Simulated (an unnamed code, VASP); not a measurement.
# Cs2CuCl4 (Pnma): VASP beside the unnamed code

One calculation is typed for both programs; each brings its own data sets. How far apart do they land? The structure shown is the start of the unnamed-code relaxation below; VASP solves that cell, so the two are compared at the walk's first step.

Program: the unnamed code. Level of theory: plane waves, with VASP 6.6.1 beside it; LDA. Results are calculated unless marked as measured.

## (1) The structure

Symmetry: Pnma, No. 62, orthorhombic system. Conventional cell: a = 9.840 Å, b = 7.624 Å, c = 12.336 Å, α = 90.00°, β = 90.00°, γ = 90.00°. Cs has 11 Cl at 3.56 to 4.01 Å and 2 Cu at 3.98 to 4.00 Å nearest. Nearest to Cs lie 9 Cl at 3.47 to 3.87 Å and 1 Cu at 3.81 Å. Nearest to Cu lie 4 Cl at 2.22 to 2.26 Å. Cl has 1 Cu at 2.22 Å and 5 Cs at 3.47 to 4.01 Å nearest. Cl has 1 Cu at 2.25 Å and 5 Cs at 3.52 to 3.83 Å nearest. Cl has 1 Cu at 2.26 Å and 5 Cs at 3.62 to 3.87 Å nearest. Farther neighbours and most contacts between anions are not listed.

## (2) the unnamed code: relaxation, LDA

The unnamed code runs on its default PAW (the set named soft_2) files.

The two programs are compared at the cell with which this relaxation starts, whose forces are those of its first step.

Contents of input.yaml:

```yaml
crystal:
  lattice:
    - [9.8399321, 0.0, 0.0]
    - [0.0, 7.6236577, 0.0]
    - [0.0, 0.0, 12.336034]
  atoms:
    - { symbol: Cs, position: [0.1343814, 0.25, 0.1038596] }
    - { symbol: Cs, position: [0.3656186, 0.75, 0.6038596] }
    - { symbol: Cs, position: [0.6343814, 0.25, 0.3961404] }
    - { symbol: Cs, position: [0.01271196, 0.25, 0.67308774] }
    - { symbol: Cs, position: [0.98728804, 0.75, 0.32691226] }
    - { symbol: Cs, position: [0.8656186, 0.75, 0.8961404] }
    - { symbol: Cs, position: [0.51271196, 0.25, 0.82691226] }
    - { symbol: Cs, position: [0.48728804, 0.75, 0.17308774] }
    - { symbol: Cu, position: [0.72916883, 0.25, 0.08272446], spin: 0.7 }
    - { symbol: Cu, position: [0.22916883, 0.25, 0.41727554], spin: 0.7 }
    - { symbol: Cu, position: [0.77083117, 0.75, 0.58272446], spin: 0.7 }
    - { symbol: Cu, position: [0.27083117, 0.75, 0.91727554], spin: 0.7 }
    - { symbol: Cl, position: [0.28673147, 0.51502507, 0.35735904] }
    - { symbol: Cl, position: [0.28673147, 0.98497493, 0.35735904] }
    - { symbol: Cl, position: [0.78673147, 0.51502507, 0.14264096] }
    - { symbol: Cl, position: [0.34848557, 0.25, 0.57320438] }
    - { symbol: Cl, position: [0.71326853, 0.01502507, 0.64264096] }
    - { symbol: Cl, position: [0.84848557, 0.25, 0.92679562] }
    - { symbol: Cl, position: [0.21326853, 0.48497493, 0.85735904] }
    - { symbol: Cl, position: [0.49498697, 0.75, 0.8787645] }
    - { symbol: Cl, position: [0.78673147, 0.98497493, 0.14264096] }
    - { symbol: Cl, position: [0.50501303, 0.25, 0.1212355] }
    - { symbol: Cl, position: [0.21326853, 0.01502507, 0.85735904] }
    - { symbol: Cl, position: [0.99498697, 0.75, 0.6212355] }
    - { symbol: Cl, position: [0.71326853, 0.48497493, 0.64264096] }
    - { symbol: Cl, position: [0.65151443, 0.75, 0.42679562] }
    - { symbol: Cl, position: [0.15151443, 0.75, 0.07320438] }
    - { symbol: Cl, position: [0.00501303, 0.25, 0.3787645] }
magnetization:
  spin_polarized: true
basis:
  ecutwfc: 420
  xc_grid: 2
hamiltonian:
  xc: lda
kpoints:
  mp_grid: { grid: [3, 4, 3] }
scf:
  occupations: { method: fermi_dirac, width: 0.01 }
  max_iter: 150
output:
  forces: true
  stress: true
relax:
  f_tol: 0.01
  max_steps: 60
  cell: {}
checkpoint:
  write: "../lda.run"
  compress: false
  write_wavefunctions: false
  write_every: 100000
```

Launch:

```bash
$ dft run input.yaml --threads 4 --pin off --max-ram 5652MiB --backend cpu --events-out ev --progress --plain --runs-dir out
```

Numbers of over 12 decimals in the logs are rounded to 6 here.

Output:

```text
Engine: dft, aarch64-unknown-linux-gnu
Pseudopotentials: kind: paw
Pseudopotential: Cs, paw, valence charge 9, recommended cutoff 420 eV (normal), Cs.paw
Pseudopotential: Cu, paw, valence charge 19, recommended cutoff 420 eV (normal), Cu.paw
Pseudopotential: Cl, paw, valence charge 7, recommended cutoff 420 eV (normal), Cl.paw
Functional definition: SPW92
  exchange = slater_x
  correlation = pw_c
Crystal: 28 atoms, lattice volume = 925.403 Å³
Basis set: ecut = 420 eV, 18125 PW (Γ), exchange–correlation on 144×108×180 points (8 copies of the dense FFT grid, shifted against one another)
Bands: 160, of which v1, the nominal top of the filled ones, is band 130 counted from 1 (129 counted from 0)
Symmetry: 8 space group operations
Space group: Pnma (ITA 62), of the structure as read, at distance tolerance 9.7e-5 Å
Magnetic group: BNS 62.441 (UNI 539), of the structure as read, at distance tolerance 9.7e-5 Å
k-points: 12 of 36
Non-local potential: Cs, projectors of the file, l = 0: 3, l = 1: 2, l = 2: 2, l = 3: 2
Non-local potential: Cu, projectors of the file, l = 0: 3, l = 1: 2, l = 2: 3, l = 3: 1
Non-local potential: Cl, projectors of the file, l = 0: 2, l = 1: 2, l = 2: 2
PAW form: soft (Blöchl's): semilocal exchange-correlation on the pseudo side does not see the compensation charge
PAW frozen core: Cs, regenerated for the run's functional, and the local potential with it (the file was generated under x = pbe(κ = 0.804, μ = 0.219515), c = pbe(β = 0.066725))
PAW frozen core: Cu, regenerated for the run's functional, and the local potential with it (the file was generated under x = pbe(κ = 0.804, μ = 0.219515), c = pbe(β = 0.066725))
PAW frozen core: Cl, regenerated for the run's functional, and the local potential with it (the file was generated under x = pbe(κ = 0.804, μ = 0.219515), c = pbe(β = 0.066725))
PAW one-centre angular grid: Cs, 194 points (default); XC on 64 Gauss nodes
PAW one-centre angular grid: Cu, 590 points (default); XC on 64 Gauss nodes
PAW one-centre angular grid: Cl, 110 points (default); XC on 64 Gauss nodes
Initial density: superposition of atomic densities (chi_scale 0.1, normalization cell, long waves kept (reshape's long-wave potential 0.01 eV rms))
Starting moments: Σ|m| = 2.8 μB on 4 of 28 sites
Initial wavefunctions: pseudopotential atomic-orbital guess
Functional: x = slater, c = lda
SCF iter   1: F=—  HF=-87013.618928 eV  |F-HF|=—  |Δ(HF+E_count)|=         —  Δρ=2.33e-2 (↑1.71e-2 ↓2.33e-2)  dr2=2.25e1  dr2_m=8.69e-1  M=3.396 μB ∫|m|=3.438 μB  β_m=0.30  ethr=3.10e-3  ⟨swp⟩=8.0  Hψ=16853  notcnv=0  defer=126
preconditioner: auto → Kerker (q_TF=auto, 2.208 Å⁻¹)  [metal: Δε(μ)=0.017 eV  Ē_g=9.980 eV  σ=0.010 eV  W_gap=0.41  n_scr=178 (ndim 8)  ℏωp=17.8 eV  f_vac=0.009  D(μ)=23.80/eV (n_scr^D=170)]
spin=Collinear: Kerker preconditioning applied to the charge; magnetization (m = ρ↑ − ρ↓) channel mixes plain (no charge-response kernel on spin).
SCF iter   2: F=—  HF=-87010.054834 eV  |F-HF|=—  |Δ(HF+E_count)|=    3.56e0  Δρ=1.58e-2 (↑1.18e-2 ↓1.58e-2)  dr2=1.29e1  dr2_m=2.35e-1  M=3.983 μB ∫|m|=4.050 μB  β_m=0.30  ethr=3.10e-3  ⟨swp⟩=2.4  Hψ=5401  notcnv=0  defer=542
preconditioner: auto → Resta (q_TF=auto, 2.208 Å⁻¹)  ε∞=4.1  [insulator: Δε(μ)=0.044 eV  Ē_g=10.068 eV  σ=0.010 eV  W_gap=0.76  n_scr=178 (ndim 8)  ℏωp=17.8 eV  f_vac=0.015  D(μ)=1.55/eV (n_scr^D=2)  ε∞_Penn≈4.1]
spin=Collinear: Resta preconditioning applied to the charge; magnetization (m = ρ↑ − ρ↓) channel mixes plain (no charge-response kernel on spin).
SCF iter   3: F=—  HF=-87006.142614 eV  |F-HF|=—  |Δ(HF+E_count)|=    3.91e0  Δρ=9.86e-3 (↑5.14e-3 ↓9.86e-3)  dr2=2.72e0  dr2_m=1.71e-1  M=4.000 μB ∫|m|=4.066 μB  β_m=0.30  ethr=3.10e-3  ⟨swp⟩=4.4  Hψ=6255  notcnv=0  defer=542
SCF iter   4: F=—  HF=-87005.306333 eV  |F-HF|=—  |Δ(HF+E_count)|=   8.36e-1  Δρ=5.31e-3 (↑5.25e-3 ↓5.31e-3)  dr2=1.26e0  dr2_m=7.20e-2  M=4.000 μB ∫|m|=4.098 μB  β_m=1.00  ethr=1.05e-3  ⟨swp⟩=3.7  Hψ=6509  notcnv=0  defer=549
SCF iter   5: F=—  HF=-87004.815973 eV  |F-HF|=—  |Δ(HF+E_count)|=   4.90e-1  Δρ=3.43e-3 (↑1.54e-3 ↓3.43e-3)  dr2=1.31e-1  dr2_m=3.04e-2  M=4.000 μB ∫|m|=4.140 μB  β_m=0.30  ethr=4.85e-4  ⟨swp⟩=4.5  Hψ=7330  notcnv=0  defer=550
SCF iter   6: F=—  HF=-87004.828633 eV  |F-HF|=—  |Δ(HF+E_count)|=   1.27e-2  Δρ=2.67e-3 (↑9.85e-4 ↓2.67e-3)  dr2=8.42e-2  dr2_m=1.48e-2  M=4.000 μB ∫|m|=4.145 μB  β_m=0.30  ethr=5.05e-5  ⟨swp⟩=2.5  Hψ=4481  notcnv=0  defer=551
SCF iter   7: F=—  HF=-87004.833538 eV  |F-HF|=—  |Δ(HF+E_count)|=   4.90e-3  Δρ=5.34e-4 (↑5.34e-4 ↓5.25e-4)  dr2=2.02e-3  dr2_m=1.77e-3  M=4.000 μB ∫|m|=4.152 μB  β_m=1.00  ethr=3.24e-5  ⟨swp⟩=2.5  Hψ=5051  notcnv=0  defer=554
[...]
SCF iter   3: F=—  HF=-87005.666053 eV  |F-HF|=—  |Δ(HF+E_count)|=   1.05e-6  Δρ=2.05e-5 (↑1.93e-5 ↓2.05e-5)  dr2=1.51e-6  dr2_m=4.01e-8  M=4.000 μB ∫|m|=4.136 μB  β_m=0.59  ethr=3.18e-9  ⟨swp⟩=2.0  Hψ=4880  notcnv=0
SCF iter   4: F=—  HF=-87005.666054 eV  |F-HF|=—  |Δ(HF+E_count)|=   1.24e-7  Δρ=5.51e-6 (↑1.45e-6 ↓5.51e-6)  dr2=1.88e-7  dr2_m=4.41e-8  M=4.000 μB ∫|m|=4.136 μB  β_m=0.79  ethr=5.81e-10  ⟨swp⟩=2.0  Hψ=6912  notcnv=0
[...]
SCF converged after 7 iterations
Magnetization: 4.0000 μB (132.0000 up, 128.0000 down)
Absolute magnetization: 4.1065 μB (∫|ρ↑−ρ↓|, with the PAW one-centre terms)
Spin contamination: 0.0028 ħ² per cell (⟨S²⟩ above its minimum at these occupations)
Per-site moments (μB) at R_I (Å): [(0.00201828, 1.410261), (0.00201828, 1.410261), (0.00201828, 1.410261), (0.00920277, 1.371732), (0.00920277, 1.371732), (0.00201828, 1.410261), (0.00920277, 1.371732), (0.00920277, 1.371732), (0.463161, 0.899517), (0.463161, 0.899517), (0.463161, 0.899517), (0.463161, 0.899517), (0.089937, 0.899517), (0.089937, 0.899517), (0.089937, 0.899517), (0.091623, 0.909323), (0.089937, 0.899517), (0.091623, 0.909323), (0.089937, 0.899517), (0.078348, 0.913366), (0.089937, 0.899517), (0.078348, 0.913366), (0.089937, 0.899517), (0.078348, 0.913366), (0.089937, 0.899517), (0.091623, 0.909323), (0.091623, 0.909323), (0.078348, 0.913366)]
Free energy (F): -87005.666054 eV
Harris-Foulkes:  -87005.666054 eV  (|F-HF|=1.46e-11)
Internal energy: -87005.665631 eV  (E = F + TS)
E sigma→0 (E₀):  -87005.665843 eV
Entropy (-TS):   -0.000422 eV (-0.015 meV/atom)
Fermi energy:    3.803163 eV
--- Per-component energies (eV) ---
  E_band       = -2921.361630
  E_kinetic    = 4922.534793
  E_local      = -34394.717034  (includes V_loc(G=0)·N_el)
  E_nonlocal   = 2325.233695
  E_hartree    = 14801.617485
  E_xc         = -3436.480130
  E_vxc        = -3422.297754  (∫ρ·V_xc dr)
  E_paw        = -55596.022095  (= ΣΔE_a)
  E_vpaw       = -1955.353635  (= ΣTr[D̂ρ^β])
  E_aug_tail   = 0.002422  (compensation charges beyond the density's cutoff)
  E_ewald      = -15634.845726
  E_core_change = 7.010958  (= ΣΔE_core)
  E_smearing   = -0.000422  (= −TS)
  E_closure    = 0.000000  (closes the sum)
  Σ components = -87005.666054   (vs F -87005.666054, Δ=0.00e0)
--- Forces (eV/Å), atoms counted from 1 ---
  atom   1  Cs    -0.00035630    -0.00000000     0.00035520
  atom   2  Cs     0.00035630     0.00000000     0.00035520
  atom   3  Cs    -0.00035630    -0.00000000    -0.00035520
  atom   4  Cs     0.00096933    -0.00000000     0.00004952
  atom   5  Cs    -0.00096933     0.00000000    -0.00004952
  atom   6  Cs     0.00035630     0.00000000    -0.00035520
  atom   7  Cs     0.00096933    -0.00000000    -0.00004952
  atom   8  Cs    -0.00096933     0.00000000     0.00004952
  atom   9  Cu    -0.00339573     0.00000000     0.00141196
  atom  10  Cu    -0.00339573    -0.00000000    -0.00141196
  atom  11  Cu     0.00339573     0.00000000     0.00141196
  atom  12  Cu     0.00339573    -0.00000000    -0.00141196
  atom  13  Cl     0.00216601     0.00166463    -0.00160122
  atom  14  Cl     0.00216601    -0.00166463    -0.00160122
  atom  15  Cl     0.00216601     0.00166463     0.00160122
  atom  16  Cl    -0.00041196     0.00000000     0.00224890
  atom  17  Cl    -0.00216601     0.00166463     0.00160122
  atom  18  Cl    -0.00041196    -0.00000000    -0.00224890
  atom  19  Cl    -0.00216601    -0.00166463    -0.00160122
  atom  20  Cl     0.00181646    -0.00000000     0.00114357
  atom  21  Cl     0.00216601    -0.00166463     0.00160122
  atom  22  Cl    -0.00181646     0.00000000    -0.00114357
  atom  23  Cl    -0.00216601     0.00166463    -0.00160122
  atom  24  Cl     0.00181646    -0.00000000    -0.00114357
  atom  25  Cl    -0.00216601    -0.00166463     0.00160122
  atom  26  Cl     0.00041196    -0.00000000    -0.00224890
  atom  27  Cl     0.00041196     0.00000000     0.00224890
  atom  28  Cl    -0.00181646     0.00000000     0.00114357
  max |Σ_I F_I| component: 1.08e-18 eV/Å
--- Stress (GPa, compression-positive) ---
       -0.000864       0.000000       0.000000
        0.000000       0.006838      -0.000000
        0.000000      -0.000000       0.001483
  P = ⅓ Tr σ = 0.0025 GPa (0.025 kbar)
--- Relaxed structure (6 steps of the walk, 6 accepted, 1 SCFs on fresh bases) ---
  F+E_penalty+E_count = -87005.66605356 eV   max|allowed force component| = 3.396e-3 eV/Å   (the final SCF, on the basis selected at the relaxed cell)
  cell:  # Å, volume = 810.7176 Å³
    - [9.413672, 0, 0]
    - [0, 7.272144, -3.643965816246017e-17]
    - [0, -5.896393565000776e-17, 11.842628]
  atoms:
    - { symbol: Cs, position: [0.132517, 0.25, 0.106402] }
    - { symbol: Cs, position: [0.367483, 0.750000, 0.606402] }
    - { symbol: Cs, position: [0.632517, 0.25, 0.393598] }
    - { symbol: Cs, position: [0.011335, 0.25, 0.668771] }
    - { symbol: Cs, position: [0.988665, 0.750000, 0.331229] }
    - { symbol: Cs, position: [0.867483, 0.750000, 0.893598] }
    - { symbol: Cs, position: [0.511335, 0.25, 0.831229] }
    - { symbol: Cs, position: [0.488665, 0.750000, 0.168771] }
    - { symbol: Cu, position: [0.731235, 0.25, 0.081400] }
    - { symbol: Cu, position: [0.231235, 0.25, 0.418600] }
    - { symbol: Cu, position: [0.768765, 0.750000, 0.581400] }
    - { symbol: Cu, position: [0.268765, 0.750000, 0.918600] }
    - { symbol: Cl, position: [0.292884, 0.521719, 0.358067] }
    - { symbol: Cl, position: [0.292884, 0.978281, 0.358067] }
    - { symbol: Cl, position: [0.792884, 0.521719, 0.141933] }
    - { symbol: Cl, position: [0.352781, 0.25, 0.577705] }
    - { symbol: Cl, position: [0.707116, 0.021719, 0.641933] }
    - { symbol: Cl, position: [0.852781, 0.25, 0.922295] }
    - { symbol: Cl, position: [0.207116, 0.478281, 0.858067] }
    - { symbol: Cl, position: [0.497861, 0.750000, 0.876235] }
    - { symbol: Cl, position: [0.792884, 0.978281, 0.141933] }
    - { symbol: Cl, position: [0.502139, 0.25, 0.123765] }
    - { symbol: Cl, position: [0.207116, 0.021719, 0.858067] }
    - { symbol: Cl, position: [0.997861, 0.750000, 0.623765] }
    - { symbol: Cl, position: [0.707116, 0.478281, 0.641933] }
    - { symbol: Cl, position: [0.647219, 0.750000, 0.422295] }
    - { symbol: Cl, position: [0.147219, 0.750000, 0.077705] }
    - { symbol: Cl, position: [0.00213904, 0.25, 0.376235] }
```

Elapsed: 10 min, on 4 threads of Arm Neoverse V1, shared host; peak memory 4.4 GiB.

Reading the cycles: dr2 is the Hartree energy of the density residual (eV), the measure of convergence; HF is the Harris–Foulkes estimate of the energy, which meets the free energy F at convergence.

(Part 1 of 2 ends here.)

[Lines on the potential files, build, host, timing and source positions are cut from VASP's logs without a mark.]

[Logs are printed without paths, hosts, clocks, repeated set-up lines and the standing remarks that a program may print on its own settings, such as how far it seeks lower states.]

[Hosts, paths, dates, database ids (printed as entryN), source tags and the programs' standing remarks are cut or masked in the printed files.]

[VASP runs that did not converge can be left out without a line of their own.]
